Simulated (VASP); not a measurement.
# BaHI (P4/nmm) in VASP: notebook

BaHI is run at these levels: r2SCAN; tasks: single point.

Everything below comes from runs of VASP 6.6.1. Logs are shortened: lines on timing, memory, paths and dates and some standing lists are left out, and cuts for length are marked.

### 1 The cell of the first run

It takes space group P4/nmm (No. 129, tetragonal). The conventional cell has a = 4.645 Å, b = 4.645 Å, c = 7.649 Å, α = 90.00°, β = 90.00°, γ = 90.00°. Within 4.0 Å of Ba (site symmetry 4mm) lie 4 H at 2.67 Å and 6 I at 3.53 to 3.94 Å. Within 3.5 Å of H (site symmetry -4m2) lie 4 Ba at 2.67 Å and 4 H at 3.28 Å and 4 I at 3.50 Å. I (site symmetry 4mm) has 4 H at 3.50 Å and 6 Ba at 3.53 to 3.94 Å and 8 I at 4.08 to 4.65 Å within 4.7 Å.

### 2 Single point, r2SCAN

The input, POSCAR:

```
BaHI
1.0
    4.6451954500      0.0000000000      0.0000000000
    0.0000000000      4.6451954500      0.0000000000
    0.0000000000      0.0000000000      7.6488928700
Ba H I
2 2 2
Direct
    0.0000000000      0.5000000000      0.1728526389
    0.5000000000      0.0000000000      0.8271473611
    0.0000000000      0.0000000000      0.0000000000
    0.5000000000      0.5000000000      0.0000000000
    0.0000000000      0.5000000000      0.6579509653
    0.5000000000      0.0000000000      0.3420490347
```

The input, INCAR.step1:

```
PREC     = Accurate       # precision mode
ENCUT    = 520            # plane-wave cutoff, eV
ISMEAR   = -1             # smearing method
SIGMA    = 0.02           # smearing width, eV
LREAL    = F              # projectors in reciprocal space
LASPH    = T              # aspherical terms in the spheres
NELM     = 60             # most SCF steps
NBANDS   = 27             # bands
GGA      = PE             # functional
ALGO     = Normal         # electronic algorithm
EDIFF    = 1E-4           # SCF threshold, eV
LWAVE    = T              # write WAVECAR
LCHARG   = F              # write CHGCAR
```

The input, INCAR.step2:

```
PREC     = Accurate       # precision mode
ENCUT    = 520            # plane-wave cutoff, eV
EDIFF    = 1E-7           # SCF threshold, eV
ISMEAR   = -1             # smearing method
SIGMA    = 0.02           # smearing width, eV
LREAL    = F              # projectors in reciprocal space
LASPH    = T              # aspherical terms in the spheres
NELM     = 60             # most SCF steps
ALGO     = Normal         # electronic algorithm
ISIF     = 2              # what is computed and relaxed
LWAVE    = F              # write WAVECAR
LCHARG   = F              # write CHGCAR
METAGGA  = R2SCAN         # meta-GGA
LMIXTAU  = T            
NBANDS   = 27             # bands
ISTART   = 1
```

The input, KPOINTS:

```
Automatic mesh
0
Gamma
  6 6 4
```

Potentials or basis: VASP PAW PBE potentials, release 64 (Ba_sv, H, I).

The run is started by

```bash
cat potpaw_PBE.64/Ba_sv/POTCAR potpaw_PBE.64/H/POTCAR potpaw_PBE.64/I/POTCAR > POTCAR
cp INCAR.step1 INCAR
mpirun -np 1 vasp_std > vasp.out
cp INCAR.step2 INCAR
mpirun -np 1 vasp_std > vasp.out
```

OUTCAR:

```text
PREC = Accurate
   ENCUT = 520
   EDIFF = 1E-7
   ISMEAR = -1
   LREAL = F
   LASPH = T
   NELM = 60
   ISIF = 2
   METAGGA = R2SCAN
   ISTART = 1

 ion  position               nearest neighbor table
   1  0.000  0.500  0.173-   3 2.67   4 2.67   3 2.67   4 2.67   6 3.53   6 3.53   6 3.53   6 3.53
                             5 3.71   5 3.94   2 4.22   2 4.22   2 4.22   2 4.22
   2  0.500  0.000  0.827-   3 2.67   4 2.67   4 2.67   3 2.67   5 3.53   5 3.53   5 3.53   5 3.53
                             6 3.71   6 3.94   1 4.22   1 4.22   1 4.22   1 4.22
   3  0.000  0.000  0.000-   1 2.67   2 2.67   1 2.67   2 2.67
   4  0.500  0.500  0.000-   1 2.67   2 2.67   2 2.67   1 2.67
   5  0.000  0.500  0.658-   2 3.53   2 3.53   2 3.53   2 3.53   1 3.71   1 3.94
   6  0.500  0.000  0.342-   1 3.53   1 3.53   1 3.53   1 3.53   2 3.71   2 3.94

  LATTYP: Found a simple tetragonal cell.
 ALAT       =     4.6451954500
 C/A-ratio  =     1.6466245505

  Lattice vectors:

 A1 = (   4.6451954500,   0.0000000000,   0.0000000000)
 A2 = (   0.0000000000,   4.6451954500,   0.0000000000)
 A3 = (   0.0000000000,   0.0000000000,   7.6488928700)

Analysis of symmetry for initial positions (statically):
=====================================================================
 Subroutine PRICEL returns:
 Original cell was already a primitive cell.

 Routine SETGRP: Setting up the symmetry group for a
 simple tetragonal supercell.

 Subroutine GETGRP returns: Found 16 space group operations
 (whereof  8 operations were pure point group operations)
 out of a pool of 16 trial point group operations.

The static configuration has the point symmetry D_2d.
 The point group associated with its full space group is D_4h.

Analysis of symmetry for dynamics (positions and initial velocities):
=====================================================================
 Subroutine PRICEL returns:
 Original cell was already a primitive cell.

 Routine SETGRP: Setting up the symmetry group for a
 simple tetragonal supercell.

 Subroutine GETGRP returns: Found 16 space group operations
 (whereof  8 operations were pure point group operations)
 out of a pool of 16 trial point group operations.

The dynamic configuration has the point symmetry D_2d.
 The point group associated with its full space group is D_4h.

 Subroutine INISYM returns: Found 16 space group operations
 (whereof  8 operations are pure point group operations),
 and found     1 'primitive' translations

----------------------------------------------------------------------------------------

                                     Primitive cell

  volume of cell :     165.0466

  direct lattice vectors                    reciprocal lattice vectors
     4.645195450  0.000000000  0.000000000     0.215276195  0.000000000  0.000000000
     0.000000000  4.645195450  0.000000000     0.000000000  0.215276195  0.000000000
     0.000000000  0.000000000  7.648892870     0.000000000  0.000000000  0.130737875

  length of vectors
     4.645195450  4.645195450  7.648892870     0.215276195  0.215276195  0.130737875

  position of ions in fractional coordinates (direct lattice)
     0.000000000  0.500000000  0.172852639
     0.500000000  0.000000000  0.827147361
     0.000000000  0.000000000  0.000000000
     0.500000000  0.500000000  0.000000000
     0.000000000  0.500000000  0.657950965
     0.500000000  0.000000000  0.342049035

  ion indices of the primitive-cell ions
   primitive index   ion index
                 1           1
                 2           2
                 3           3
                 4           4
                 5           5
                 6           6

----------------------------------------------------------------------------------------

 KPOINTS: Automatic mesh

Automatic generation of k-mesh.
 Grid dimensions read from file:
 generate k-points for:    6    6    4

 Generating k-lattice:

  Cartesian coordinates                     Fractional coordinates (reciprocal lattice)
     0.035879366  0.000000000  0.000000000     0.166666667  0.000000000  0.000000000
     0.000000000  0.035879366  0.000000000     0.000000000  0.166666667  0.000000000
     0.000000000  0.000000000  0.032684469     0.000000000  0.000000000  0.250000000

  Length of vectors
     0.035879366  0.035879366  0.032684469

  Shift w.r.t. Gamma in fractional coordinates (k-lattice)
     0.000000000  0.000000000  0.000000000

 Subroutine IBZKPT returns following result:
 ===========================================

 Found     30 irreducible k-points:

 Following reciprocal coordinates:
            Coordinates               Weight
  0.000000  0.000000  0.000000      1.000000
  0.166667  0.000000  0.000000      4.000000
  0.333333  0.000000  0.000000      4.000000
  0.500000  0.000000  0.000000      2.000000
  0.166667  0.166667  0.000000      4.000000
  0.333333  0.166667  0.000000      8.000000
[... 16 lines left out ...]
  0.333333  0.000000  0.500000      4.000000
  0.500000  0.000000  0.500000      2.000000
 [... further k-points ...]
   k-points           NKPTS =     30   k-points in BZ     NKDIM =     30   number of bands    NBANDS=     27
   number of dos      NEDOS =    301   number of ions     NIONS =      6
   total plane-waves  NPLWV =  77760
   dimension x,y,z NGX =    36 NGY =   36 NGZ =   60
   dimension x,y,z NGXF=    72 NGYF=   72 NGZF=  120
   ions per type =               2   2   2
   NGX,Y,Z   is equivalent  to a cutoff of  12.88, 12.88, 13.04 a.u.
   NGXF,Y,Z  is equivalent  to a cutoff of  25.77, 25.77, 26.08 a.u.
 SYSTEM =  unknown system
   PREC   = accura    normal or accurate (medium, high low for compatibility)
   ISTART =      1    job   : 0-new  1-cont  2-samecut
   ICHARG =      0    charge: 1-file 2-atom 10-const
   ISPIN  =      1    spin polarized calculation?
   LNONCOLLINEAR =      F non collinear calculations
   LSORBIT =      F    spin-orbit coupling
   LASPH  =      T    aspherical Exc in radial PAW
   ENCUT  =  520.0 eV  38.22 Ry    6.18 a.u.   8.64  8.64 14.22*2*pi/ulx,y,z
   NELM   =     60;   NELMIN=  2; NELMDL=  0     # of ELM steps
   EDIFF  = 0.1E-06   stopping-criterion for ELM
   LREAL  =      F    real-space projection
   EDIFFG = 0.1E-05   stopping-criterion for IOM
   NSW    =      0    number of steps for IOM
   IBRION =     -1    ionic relax: 0-MD 1-quasi-New 2-CG
   NFREE  =      0    steps in history (QN), initial steepest desc. (CG)
   ISIF   =      2    stress and relaxation
   ISYM   =      2    0-nonsym 1-usesym 2-fastsym
   POTIM  = 0.5000    time-step for ionic-motion
   TEBEG  =    0.0;   TEEND  =   0.0 temperature during run
   PSTRESS=    0.0 pullay stress
   NELECT =      36.0000    total number of electrons
   NUPDOWN=      -1.0000    fix difference up-down
   EMIN   =  10.00;   EMAX   =-10.00  energy-range for DOS
   EFERMI =   0.00;   METHOD = LEGACY
   ISMEAR =    -1;   SIGMA  =   0.02  broadening in eV -4-tet -1-fermi 0-gaus
   EFERMI_NEDOS =   21; number of points for ismear=-14 and -15
   IALGO  =     38    algorithm
   IMIX   =      4    mixing-type and parameters
     AMIX     =   0.40;   BMIX     =  1.00
     AMIX_MAG =   1.60;   BMIX_MAG =  1.00
  volume/ion in A,a.u.               =      27.51       185.63
  Fermi-wavevector in a.u.,A,eV,Ry     =   0.985463  1.862254 13.213115  0.971137
  Thomas-Fermi vector in A             =   2.116771
   LORBIT       =      0    0 simple, 1 ext, 2 COOP (PROOUT), +10 PAW based schemes
   METAGGA = R2SCAN    functional components
   LHFCALC =     F    Hartree Fock is set to
   AEXX    =    0.0000 exact exchange contribution
   IVDW    =     0    specifies the selected vdW correction
   LEPSILON=     F    determine dielectric tensor
   LRPA    =     F    only Hartree local field effects (RPA)
 non-spin polarized calculation
  energy-cutoff  :      520.00
  volume of cell :      165.05
 maximum number of plane-waves:      4501
 NGX is ok and might be reduce to    36
   NGX = 17   NGY = 17   NGZ = 29

 number of electron      36.0000001 magnetization

 Free energy of the ion-electron system (eV)
  ---------------------------------------------------
  ext. energy  EPLUGINS =         0.00000000
  ---------------------------------------------------
  free energy    TOTEN  =      -117.33910149 eV

  energy without entropy =     -117.33910149  energy(sigma->0) =     -117.33910149

 E-fermi :   2.6901     XC(G=0):  -9.1079

 val. band max:        2.2999375749   @ k =   0.0000   0.0000   0.5000
 cond. band min:       5.3058613987   @ k =   0.0000   0.0000   0.5000
 fundamental gap:      3.0059238238
 Fermi energy:         2.6901262141

 k-point     1 :       0.0000    0.0000    0.0000
  band No.  band energies     occupation
      1     -25.0737      2.00000
      2     -25.0098      2.00000
      3     -10.6063      2.00000
      4     -10.1119      2.00000
      5      -9.8781      2.00000
      6      -9.8781      2.00000
[... 19 lines left out ...]
     26       8.3202      0.00000
     27       8.4006      0.00000

 k-point     2 :       0.1667    0.0000    0.0000
  band No.  band energies     occupation
      1     -25.0665      2.00000
      2     -25.0111      2.00000
      3     -10.5783      2.00000
      4     -10.3305      2.00000
      5     -10.0418      2.00000
      6      -9.8564      2.00000
[... 19 lines left out ...]
     26       8.0392      0.00000
     27       8.4403      0.00000

 k-point     3 :       0.3333    0.0000    0.0000
  band No.  band energies     occupation
      1     -25.0490      2.00000
      2     -25.0170      2.00000
      3     -10.6125      2.00000
      4     -10.5802      2.00000
      5     -10.1313      2.00000
      6      -9.8030      2.00000
[... 594 lines left out ...]
      1     -25.0483      2.00000
      2     -25.0176      2.00000
      3     -10.8247      2.00000
      4     -10.5616      2.00000
      5      -9.9250      2.00000
      6      -9.7994      2.00000
[... 19 lines left out ...]
     26       8.6670      0.00000
     27       9.1181      0.00000

 k-point    24 :       0.5000    0.0000    0.5000
  band No.  band energies     occupation
      1     -25.0300      2.00000
      2     -25.0300      2.00000
      3     -10.7834      2.00000
      4     -10.7834      2.00000
      5      -9.7959      2.00000
      6      -9.7959      2.00000
[... 19 lines left out ...]
     26       8.2028      0.00000
     27       8.8761      0.00000

 [... further k-points ...]

------------------------ aborting loop because EDIFF is reached ----------------------------------------

  FORCE on cell =-STRESS in cart. coord.  units (eV):
  Direction    XX          YY          ZZ          XY          YZ          ZX
  --------------------------------------------------------------------------------------
  -------------------------------------------------------------------------------------
  Total        2.6704428      2.6704428      2.1282299      0.0000000      0.0000000      0.0000000
  in kB       25.9231218     25.9231218     20.6596310      0.0000000      0.0000000      0.0000000
  external PRESSURE =      24.1686249 kB  Pullay stress =       0.0000000 kB

 VOLUME and BASIS-vectors are now :
 -----------------------------------------------------------------------------
  energy-cutoff  :      520.00
  volume of cell :      165.05
      direct lattice vectors                 reciprocal lattice vectors
     4.645195450  0.000000000  0.000000000     0.215276195  0.000000000  0.000000000
     0.000000000  4.645195450  0.000000000     0.000000000  0.215276195  0.000000000
     0.000000000  0.000000000  7.648892870     0.000000000  0.000000000  0.130737875

 POSITION                                       TOTAL-FORCE (eV/Angst)
 -----------------------------------------------------------------------------------
      0.00000      2.32260      1.32213         0.000000      0.000000      0.038452
      2.32260      0.00000      6.32676        -0.000000      0.000000     -0.038452
      0.00000      0.00000      0.00000        -0.000000      0.000000      0.000000
      2.32260      2.32260      0.00000        -0.000000      0.000000      0.000000
      0.00000      2.32260      5.03260         0.000000      0.000000     -0.040049
      2.32260      0.00000      2.61630        -0.000000      0.000000      0.040049
 -----------------------------------------------------------------------------------
    total drift:                               -0.000000      0.000000      0.000000

  FREE ENERGIE OF THE ION-ELECTRON SYSTEM (eV)
  ---------------------------------------------------
  free  energy   TOTEN  =      -117.3391014941 eV

  energy  without entropy=     -117.3391014941  energy(sigma->0) =     -117.33910149
```

Wall time 6.9 min (1 thread of AMD EPYC 7R13 (Zen 3), shared host); peak memory 0.34 GiB.

Results:

- Free energy: -117.3391 eV
- Pressure: 2.4 GPa
- Largest force: 0.040 eV/Å
- Band gap on the k mesh: 3.01 eV

Forces on the atoms (eV/Å):
```
Ba   0.000  0.000  0.038
Ba   0.000  0.000 -0.038
H    0.000  0.000  0.000
H    0.000  0.000  0.000
I    0.000  0.000 -0.040
I    0.000  0.000  0.040
```

Stress tensor (GPa, compression positive):
```
2.59 0.00 0.00
0.00 2.59 0.00
0.00 0.00 2.07
```

Caveat: the PAW data sets were made with another functional, which shifts forces and pressure a little; spin-orbit coupling is left out, which moves the levels of the heavy elements. A k mesh can miss the band edges.

### 3 Single point, r2SCAN

This run uses another cell than the first one, of 28.09 Å³/atom.

The input, POSCAR:

```
BaHI
1.0
    4.6779091700      0.0000000000      0.0000000000
    0.0000000000      4.6779091700      0.0000000000
    0.0000000000      0.0000000000      7.7027600900
Ba H I
2 2 2
Direct
    0.0000000000      0.5000000000      0.1726303230
    0.5000000000      0.0000000000      0.8273696770
    0.0000000000      0.0000000000      0.0000000000
    0.5000000000      0.5000000000      0.0000000000
    0.0000000000      0.5000000000      0.6589046640
    0.5000000000      0.0000000000      0.3410953360
```

The input, INCAR.step1:

```
SYSTEM = BaHI
PREC = Accurate
ENCUT = 520
ISMEAR = -1
SIGMA = 0.02
LREAL = .False.
LASPH = .True.
NELM = 80
NBANDS = 27
GGA = PE
ALGO = Normal
EDIFF = 1E-4
LWAVE = .True.
LCHARG = .False.
```

The input, INCAR.step2:

```
SYSTEM = BaHI
PREC = Accurate
ENCUT = 520
EDIFF = 1E-6
ISMEAR = -1
SIGMA = 0.02
LREAL = .False.
LASPH = .True.
NELM = 80
ALGO = Normal
ISIF = 2
LWAVE = .False.
LCHARG = .False.
METAGGA = R2SCAN
LMIXTAU = .True.
NBANDS = 27
ISTART = 1
```

The input, KPOINTS:

```
Automatic mesh
0
Gamma
  6 6 4
  0 0 0
```

Potentials or basis: VASP PAW PBE potentials, release 64 (Ba_sv, H, I).

The run is started by

```bash
cat potpaw_PBE.64/Ba_sv/POTCAR potpaw_PBE.64/H/POTCAR potpaw_PBE.64/I/POTCAR > POTCAR
cp INCAR.step1 INCAR
mpirun -np 1 vasp_std > vasp.out
cp INCAR.step2 INCAR
mpirun -np 1 vasp_std > vasp.out
```

It took 6.6 min on 1 thread of AMD EPYC 7R13 (Zen 3), shared host; peak memory 0.34 GiB.

The run converged. Its results:

```yaml
Free_energy: -117.3837 eV
Pressure: 1.7 GPa
Largest_force: 0.042 eV/Å
Band_gap_on_the_k_mesh: 3.07 eV
```

Forces in eV/Å, atoms in the order of the input:
```
Ba   0.000  0.000  0.035
Ba   0.000  0.000 -0.035
H    0.000  0.000  0.000
H    0.000  0.000  0.000
I    0.000  0.000 -0.042
I    0.000  0.000  0.042
```

Stress tensor (GPa, compression positive):
```
1.77 0.00 0.00
0.00 1.77 0.00
0.00 0.00 1.42
```

Levels at points of the mesh, in eV from the valence-band top:
```
           k point  band 16  band 17  band 18  band 19  band 20  band 21
(0.00, 0.00, 0.00)    -1.13    -1.13    -0.95     3.51     3.90     4.40
(0.50, 0.00, 0.00)    -1.80    -0.52    -0.52     4.14     4.14     4.19
(0.50, 0.50, 0.00)    -1.61    -1.10    -1.10     3.91     3.91     6.43
(0.00, 0.00, 0.50)    -1.06    -1.06     0.00     3.07     4.45     4.45
(0.50, 0.00, 0.50)    -1.65    -0.85    -0.85     4.59     4.59     4.85
(0.50, 0.50, 0.50)    -1.57    -1.06    -1.06     5.30     5.30     6.63
```

Caveat: the PAW data sets were made with another functional, which shifts forces and pressure a little; spin-orbit coupling is left out, which moves the levels of the heavy elements.
